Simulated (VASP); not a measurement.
A run of VASP 6.6.1 is set up as follows.

File INCAR:

```
PREC = Accurate ; ENCUT = 520
EDIFF = 1E-8 ; ISMEAR = -1
SIGMA = 0.08 ; LREAL = F
LASPH = T ; NELM = 100
ALGO = Normal ; ISIF = 2
LWAVE = F ; LCHARG = F
GGA = PS ; LEFG = T
NBANDS = 34
```

KPOINTS

```
regular mesh
0
Gamma
  8 8 8
```

Contents of POSCAR:

```
YPb3
1.0
    4.8230000000     -0.0482300000     -0.0482300000
   -0.0482300000      4.8230000000     -0.0482300000
   -0.0482300000     -0.0482300000      4.8230000000
Y Pb
1 3
Direct
    0.0000000000      0.0000000000      0.0000000000
    0.0000000000      0.5000000000      0.5000000000
    0.5000000000      0.0000000000      0.5000000000
    0.5000000000      0.5000000000      0.0000000000
```

Potentials or basis: VASP PAW PBE potentials, release 64 (Y_sv, Pb_d).

The run is started by

```bash
$ cat potpaw_PBE.64/Y_sv/POTCAR potpaw_PBE.64/Pb_d/POTCAR > POTCAR
$ mpirun -np 1 vasp_std > vasp.out
```

Q: What does it give for the band gap on the k mesh?

A: Zero (an odd number of electrons rules out a gap without spin polarisation).

Q: What does it give for the pressure?

A: -0.5 GPa.

Stress tensor (GPa, compression positive):
```
-0.51  0.42  0.42
 0.42 -0.51  0.42
 0.42  0.42 -0.51
```

Caveat: the cell differs from its parent crystal (equal xy, yz and zx shear strains of -2 %); without QUAD_EFG the Cq values of the log hold for a quadrupole moment of 1 mb, not for the nuclei; the PAW data sets were made with another functional, which shifts forces and pressure a little; spin-orbit coupling is left out, which moves the levels of the heavy elements.

Time and hardware: a run of the VASP calculation behind this (4 atoms in its input) took 6.1 min of wall time on one MPI rank of AMD EPYC 7R43 (Zen 3). The host was shared with other jobs, which can slow a run.
